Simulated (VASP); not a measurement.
# Re2C (P6_3/mmc) in VASP: further runs, part 2 of 2

VASP 6.6.1.

### 4 Single point, r2SCAN (11.17 Å³/atom)

This run uses another cell than the first one, of 11.17 Å³/atom.

The input, POSCAR:

```
Re2C
1.0
    2.8153093218      0.0000000000      0.0000000000
   -1.4076546609      2.4381293922      0.0000000000
    0.0000000000      0.0000000000      9.7610600169
Re C
4 2
Direct
    0.3333333333      0.6666666667      0.6081558938
    0.6666666667      0.3333333333      0.1081558938
    0.6666666667      0.3333333333      0.3918441062
    0.3333333333      0.6666666667      0.8918441062
    0.3333333333      0.6666666667      0.2500000000
    0.6666666667      0.3333333333      0.7500000000
```

The input, INCAR.step1:

```
PREC = Accurate ; ENCUT = 770
ISMEAR = 0 ; SIGMA = 0.1
LREAL = False ; LASPH = True
NELM = 120 ; NBANDS = 43
GGA = PE ; ALGO = Normal
EDIFF = 1E-5 ; LWAVE = True
LCHARG = False ; GGA_COMPAT = False
```

The input, INCAR.step2:

```
PREC = Accurate ; ENCUT = 770
EDIFF = 1E-6 ; ISMEAR = 0
SIGMA = 0.1 ; LREAL = False
LASPH = True ; NELM = 120
ALGO = Normal ; ISIF = 2
LWAVE = False ; LCHARG = False
METAGGA = R2SCAN ; LMIXTAU = True
NBANDS = 43 ; ISTART = 1
GGA_COMPAT = False
```

The input, KPOINTS:

```
regular mesh
0
Gamma
  12 12 4
```

Potentials or basis: VASP PAW PBE potentials, release 64 (Re_sv_GW, C).

On the command line:

```console
cat potpaw_PBE.64/Re_sv_GW/POTCAR potpaw_PBE.64/C/POTCAR > POTCAR
cp INCAR.step1 INCAR
mpirun -np 1 vasp_std > vasp.out
cp INCAR.step2 INCAR
mpirun -np 1 vasp_std > vasp.out
```

OUTCAR:

```text
PREC = Accurate
   ENCUT = 770
   EDIFF = 1E-6
   ISMEAR = 0
   LREAL = False
   LASPH = True
   NELM = 120
   ISIF = 2
   METAGGA = R2SCAN
   ISTART = 1

 ion  position               nearest neighbor table
   1  0.333  0.667  0.608-   6 2.14   6 2.14   6 2.14   3 2.66   3 2.66   3 2.66   4 2.77
   2  0.667  0.333  0.108-   5 2.14   5 2.14   5 2.14   4 2.66   4 2.66   4 2.66   3 2.77
   3  0.667  0.333  0.392-   5 2.14   5 2.14   5 2.14   1 2.66   1 2.66   1 2.66   2 2.77
   4  0.333  0.667  0.892-   6 2.14   6 2.14   6 2.14   2 2.66   2 2.66   2 2.66   1 2.77
   5  0.333  0.667  0.250-   2 2.14   3 2.14   2 2.14   3 2.14   2 2.14   3 2.14
   6  0.667  0.333  0.750-   1 2.14   4 2.14   1 2.14   4 2.14   1 2.14   4 2.14

  LATTYP: Found a hexagonal cell.
 ALAT       =     2.8153093218
 C/A-ratio  =     3.4671358992

  Lattice vectors:

 A1 = (   2.8153093218,   0.0000000000,   0.0000000000)
 A2 = (  -1.4076546609,   2.4381293922,   0.0000000000)
 A3 = (   0.0000000000,   0.0000000000,   9.7610600169)

Analysis of symmetry for initial positions (statically):
=====================================================================
 Subroutine PRICEL returns:
 Original cell was already a primitive cell.

 Routine SETGRP: Setting up the symmetry group for a
 hexagonal supercell.

 Subroutine GETGRP returns: Found 24 space group operations
 (whereof 12 operations were pure point group operations)
 out of a pool of 24 trial point group operations.

The static configuration has the point symmetry D_3d.
 The point group associated with its full space group is D_6h.

Analysis of symmetry for dynamics (positions and initial velocities):
=====================================================================
 Subroutine PRICEL returns:
 Original cell was already a primitive cell.

 Routine SETGRP: Setting up the symmetry group for a
 hexagonal supercell.
[... 134 lines left out ...]
     AMIX_MAG =   1.60;   BMIX_MAG =  1.00
  volume/ion in A,a.u.               =      11.17        75.36
  Fermi-wavevector in a.u.,A,eV,Ry     =   1.645197  3.108971 36.826514  2.706672
  Thomas-Fermi vector in A             =   2.735035
   LORBIT       =      0    0 simple, 1 ext, 2 COOP (PROOUT), +10 PAW based schemes
   METAGGA = R2SCAN    functional components
   LHFCALC =     F    Hartree Fock is set to
   AEXX    =    0.0000 exact exchange contribution
   IVDW    =     0    specifies the selected vdW correction
   LEPSILON=     F    determine dielectric tensor
   LRPA    =     F    only Hartree local field effects (RPA)
 non-spin polarized calculation
 Gauss-broadening in eV      SIGMA  =   0.10
  energy-cutoff  :      770.00
  volume of cell :       67.00
 maximum number of plane-waves:      3282
 NGX is ok and might be reduce to    28
   NGX = 13   NGY = 13   NGZ = 45

 number of electron      68.0000001 magnetization

 Free energy of the ion-electron system (eV)
  ---------------------------------------------------
  ext. energy  EPLUGINS =         0.00000000
  ---------------------------------------------------
  free energy    TOTEN  =      -236.78839954 eV

  energy without entropy =     -236.78551095  energy(sigma->0) =     -236.78695524

 E-fermi :  13.6384     XC(G=0): -15.6787

 val. band max:       13.6145259035   @ k =   0.2500   0.2500   0.2500
 cond. band min:      13.7047201335   @ k =   0.3333  -0.0000   0.0000
 fundamental gap:      0.0901942300
 Fermi energy:        13.6383776769

 k-point     1 :       0.0000    0.0000    0.0000
  band No.  band energies     occupation
      1     -68.9717      2.00000
      2     -68.9504      2.00000
      3     -68.8755      2.00000
      4     -68.8539      2.00000
      5     -30.7665      2.00000
      6     -30.4002      2.00000
[... 1093 lines left out ...]
     42      18.6357      0.00000
     43      19.5143      0.00000

 [... further k-points ...]

------------------------ aborting loop because EDIFF is reached ----------------------------------------

  FORCE on cell =-STRESS in cart. coord.  units (eV):
  Direction    XX          YY          ZZ          XY          YZ          ZX
  --------------------------------------------------------------------------------------
  -------------------------------------------------------------------------------------
  Total        5.5835106      5.5835106      5.5850933      0.0000000     -0.0000000      0.0000000
  in kB      133.5174634    133.5174634    133.5553116      0.0000000     -0.0000000      0.0000000
  external PRESSURE =     133.5300794 kB  Pullay stress =       0.0000000 kB

 VOLUME and BASIS-vectors are now :
 -----------------------------------------------------------------------------
  energy-cutoff  :      770.00
  volume of cell :       67.00
      direct lattice vectors                 reciprocal lattice vectors
     2.815309322  0.000000000  0.000000000     0.355200756  0.205075252  0.000000000
    -1.407654661  2.438129392  0.000000000     0.000000000  0.410150504  0.000000000
     0.000000000  0.000000000  9.761060017     0.000000000  0.000000000  0.102447890

 POSITION                                       TOTAL-FORCE (eV/Angst)
 -----------------------------------------------------------------------------------
     -0.00000      1.62542      5.93625        -0.000000     -0.000000     -0.028137
      1.40765      0.81271      1.05572         0.000000      0.000000     -0.028137
      1.40765      0.81271      3.82481         0.000000      0.000000      0.028137
     -0.00000      1.62542      8.70534        -0.000000     -0.000000      0.028137
     -0.00000      1.62542      2.44027        -0.000000      0.000000     -0.000000
      1.40765      0.81271      7.32080        -0.000000      0.000000     -0.000000
 -----------------------------------------------------------------------------------
    total drift:                               -0.000000      0.000000     -0.000000

  FREE ENERGIE OF THE ION-ELECTRON SYSTEM (eV)
  ---------------------------------------------------
  free  energy   TOTEN  =      -236.7883995395 eV

  energy  without entropy=     -236.7855109503  energy(sigma->0) =     -236.78695524
```

OSZICAR.step1:

```text
N       E                     dE             d eps       ncg     rms          rms(c)
DAV:   1     0.875564410899E+03    0.87556E+03   -0.56747E+04  4902   0.226E+03
DAV:   2    -0.239360801308E+02   -0.89950E+03   -0.87535E+03  5901   0.547E+02
DAV:   3    -0.841968438734E+02   -0.60261E+02   -0.59351E+02  6277   0.131E+02
DAV:   4    -0.853023116606E+02   -0.11055E+01   -0.11004E+01  5972   0.176E+01
DAV:   5    -0.853203894017E+02   -0.18078E-01   -0.18041E-01  6102   0.203E+00    0.169E+02
DAV:   6    -0.754385605900E+02    0.98818E+01   -0.49814E+01  5475   0.296E+01    0.124E+02
DAV:   7    -0.769526249558E+02   -0.15141E+01   -0.28186E+01  5232   0.257E+01    0.580E+01
DAV:   8    -0.748220361612E+02    0.21306E+01   -0.91923E+00  5176   0.152E+01    0.126E+01
DAV:   9    -0.748621537433E+02   -0.40118E-01   -0.62165E-01  6055   0.352E+00    0.940E+00
DAV:  10    -0.748579749086E+02    0.41788E-02   -0.13806E-02  5767   0.564E-01    0.815E+00
DAV:  11    -0.748569817665E+02    0.99314E-03   -0.46293E-02  5634   0.103E+00    0.107E+01
DAV:  12    -0.748568529113E+02    0.12886E-03   -0.17982E-03  5622   0.214E-01    0.639E+00
DAV:  13    -0.748549765530E+02    0.18764E-02   -0.76752E-03  5575   0.354E-01    0.650E-01
DAV:  14    -0.748549950536E+02   -0.18501E-04   -0.25551E-04  4626   0.799E-02    0.101E-01
DAV:  15    -0.748549935470E+02    0.15066E-05   -0.25048E-05  4672   0.223E-02
   1 F= -.74854994E+02 E0= -.74853116E+02  d E =-.375447E-02
```

Run time: 16 min. Hardware: 1 thread of AMD EPYC 9R45 (Zen 5), shared host; peak memory 0.41 GiB.

What came out:

```yaml
Free_energy: -236.7884 eV
Pressure: 13.4 GPa
Largest_force: 0.028 eV/Å
Band_gap_on_the_k_mesh: zero (bands 34 and 35 overlap by 3.47 eV)
```

Forces in eV/Å, atoms in the order of the input:
```
Re   0.000  0.000 -0.028
Re   0.000  0.000 -0.028
Re   0.000  0.000  0.028
Re   0.000  0.000  0.028
C    0.000  0.000  0.000
C    0.000  0.000  0.000
```

Caveat: the cell stands under pressure; the PAW data sets were made with another functional, which shifts forces and pressure a little; spin-orbit coupling is left out, which moves the levels of the heavy elements.

### 5 Single point, r2SCAN (12.20 Å³/atom)

This run uses another cell than the first one, of 12.20 Å³/atom.

The input, POSCAR:

```
Re2C
1.0
    2.9081308173      0.0000000000      0.0000000000
   -1.4540654086      2.5185151653      0.0000000000
    0.0000000000      0.0000000000      9.9966727081
Re C
4 2
Direct
    0.3333333333      0.6666666667      0.6085238092
    0.6666666667      0.3333333333      0.1085238092
    0.6666666667      0.3333333333      0.3914761908
    0.3333333333      0.6666666667      0.8914761908
    0.3333333333      0.6666666667      0.2500000000
    0.6666666667      0.3333333333      0.7500000000
```

The input, INCAR.step1:

```
  ALGO = Normal
  EDIFF = 1E-5
  ENCUT = 770
  GGA = PE
  GGA_COMPAT = F
  ISMEAR = 0
  LASPH = T
  LCHARG = F
  LREAL = F
  LWAVE = T
  NBANDS = 43
  NELM = 120
  PREC = Accurate
  SIGMA = 0.1
```

The input, INCAR.step2:

```
  ALGO = Normal
  EDIFF = 1E-6
  ENCUT = 770
  GGA_COMPAT = F
  ISIF = 2
  ISMEAR = 0
  ISTART = 1
  LASPH = T
  LCHARG = F
  LMIXTAU = T
  LREAL = F
  LWAVE = F
  METAGGA = R2SCAN
  NBANDS = 43
  NELM = 120
  PREC = Accurate
  SIGMA = 0.1
```

The input, KPOINTS:

```
k-points
0
Gamma
  12 12 4
```

On the command line:

```console
cat potpaw_PBE.64/Re_sv_GW/POTCAR potpaw_PBE.64/C/POTCAR > POTCAR
cp INCAR.step1 INCAR
mpirun -np 1 vasp_std > vasp.out
cp INCAR.step2 INCAR
mpirun -np 1 vasp_std > vasp.out
```

Wall time 27 min (1 thread of Intel Xeon Platinum 8488C (Sapphire Rapids), shared host); peak memory 0.45 GiB.

It converged, with:

- Free energy: -236.5695 eV
- Pressure: -22.0 GPa
- Largest force: 0.012 eV/Å
- Band gap on the k mesh: zero (bands 34 and 35 overlap by 2.98 eV)

Forces in eV/Å, atoms in the order of the input:
```
Re   0.000  0.000 -0.012
Re   0.000  0.000 -0.012
Re   0.000  0.000  0.012
Re   0.000  0.000  0.012
C    0.000  0.000  0.000
C    0.000  0.000  0.000
```

Levels at points of the mesh, in eV from the Fermi level:
| k point | band 30 | band 31 | band 32 | band 33 | band 34 | band 35 | band 36 | band 37 | band 38 | band 39 |
| --- | --- | --- | --- | --- | --- | --- | --- | --- | --- | --- |
| (0.00, 0.00, 0.00) | -1.97 | -1.97 | -1.86 | -1.82 | -1.82 | 0.36 | 0.36 | 0.49 | 0.55 | 0.55 |
| (0.50, 0.00, 0.00) | -1.73 | -1.37 | -1.08 | -0.19 | 1.68 | 2.00 | 2.61 | 2.87 | 3.12 | 3.17 |
| (0.00, 0.00, 0.50) | -2.03 | -2.03 | -2.03 | -1.05 | -1.05 | -1.05 | -1.05 | 1.11 | 1.11 | 1.83 |
| (0.50, 0.00, 0.50) | -2.65 | -0.71 | -0.71 | -0.16 | -0.16 | 2.48 | 2.48 | 2.98 | 2.98 | 3.54 |

Caveat: the cell stands under tension; the PAW data sets were made with another functional, which shifts forces and pressure a little; spin-orbit coupling is left out, which moves the levels of the heavy elements.

### 6 Summary

```csv
cell,gap on the mesh (eV),pressure (GPa),largest force (eV/Å)
"a = 2.751, b = 2.751, c = 9.591 Å, angles 90.0, 90.0, 120.0°, 6 atoms, atomic positions A",none,48.7,0.03
"a = 2.847, b = 2.847, c = 9.842 Å, angles 90.0, 90.0, 120.0°, 6 atoms, atomic positions B",none,-0.4,0.02
"a = 2.815, b = 2.815, c = 9.761 Å, angles 90.0, 90.0, 120.0°, 6 atoms, atomic positions C",none,13.4,0.03
"a = 2.908, b = 2.908, c = 9.997 Å, angles 90.0, 90.0, 120.0°, 6 atoms, atomic positions D",none,-22.0,0.01
```

Alike in all rows: task single point; level r2SCAN; potentials or basis VASP PAW PBE potentials, release 64 (Re_sv_GW, C); no spin polarisation; k mesh 12 × 12 × 4; cutoff (eV) 770; smearing gaussian 0.1 eV.

Caveats: the PAW data sets were made with another functional, which shifts forces and pressure a little; spin-orbit coupling is left out, which moves the levels of the heavy elements; the cell stands under pressure (at least some runs); the cell stands under tension (at least some runs).

Total energies depend on the potentials used, so only differences within one code and one set of settings carry meaning.

The gap in the log of VASP goes by the Fermi energy; the results here count the filled bands.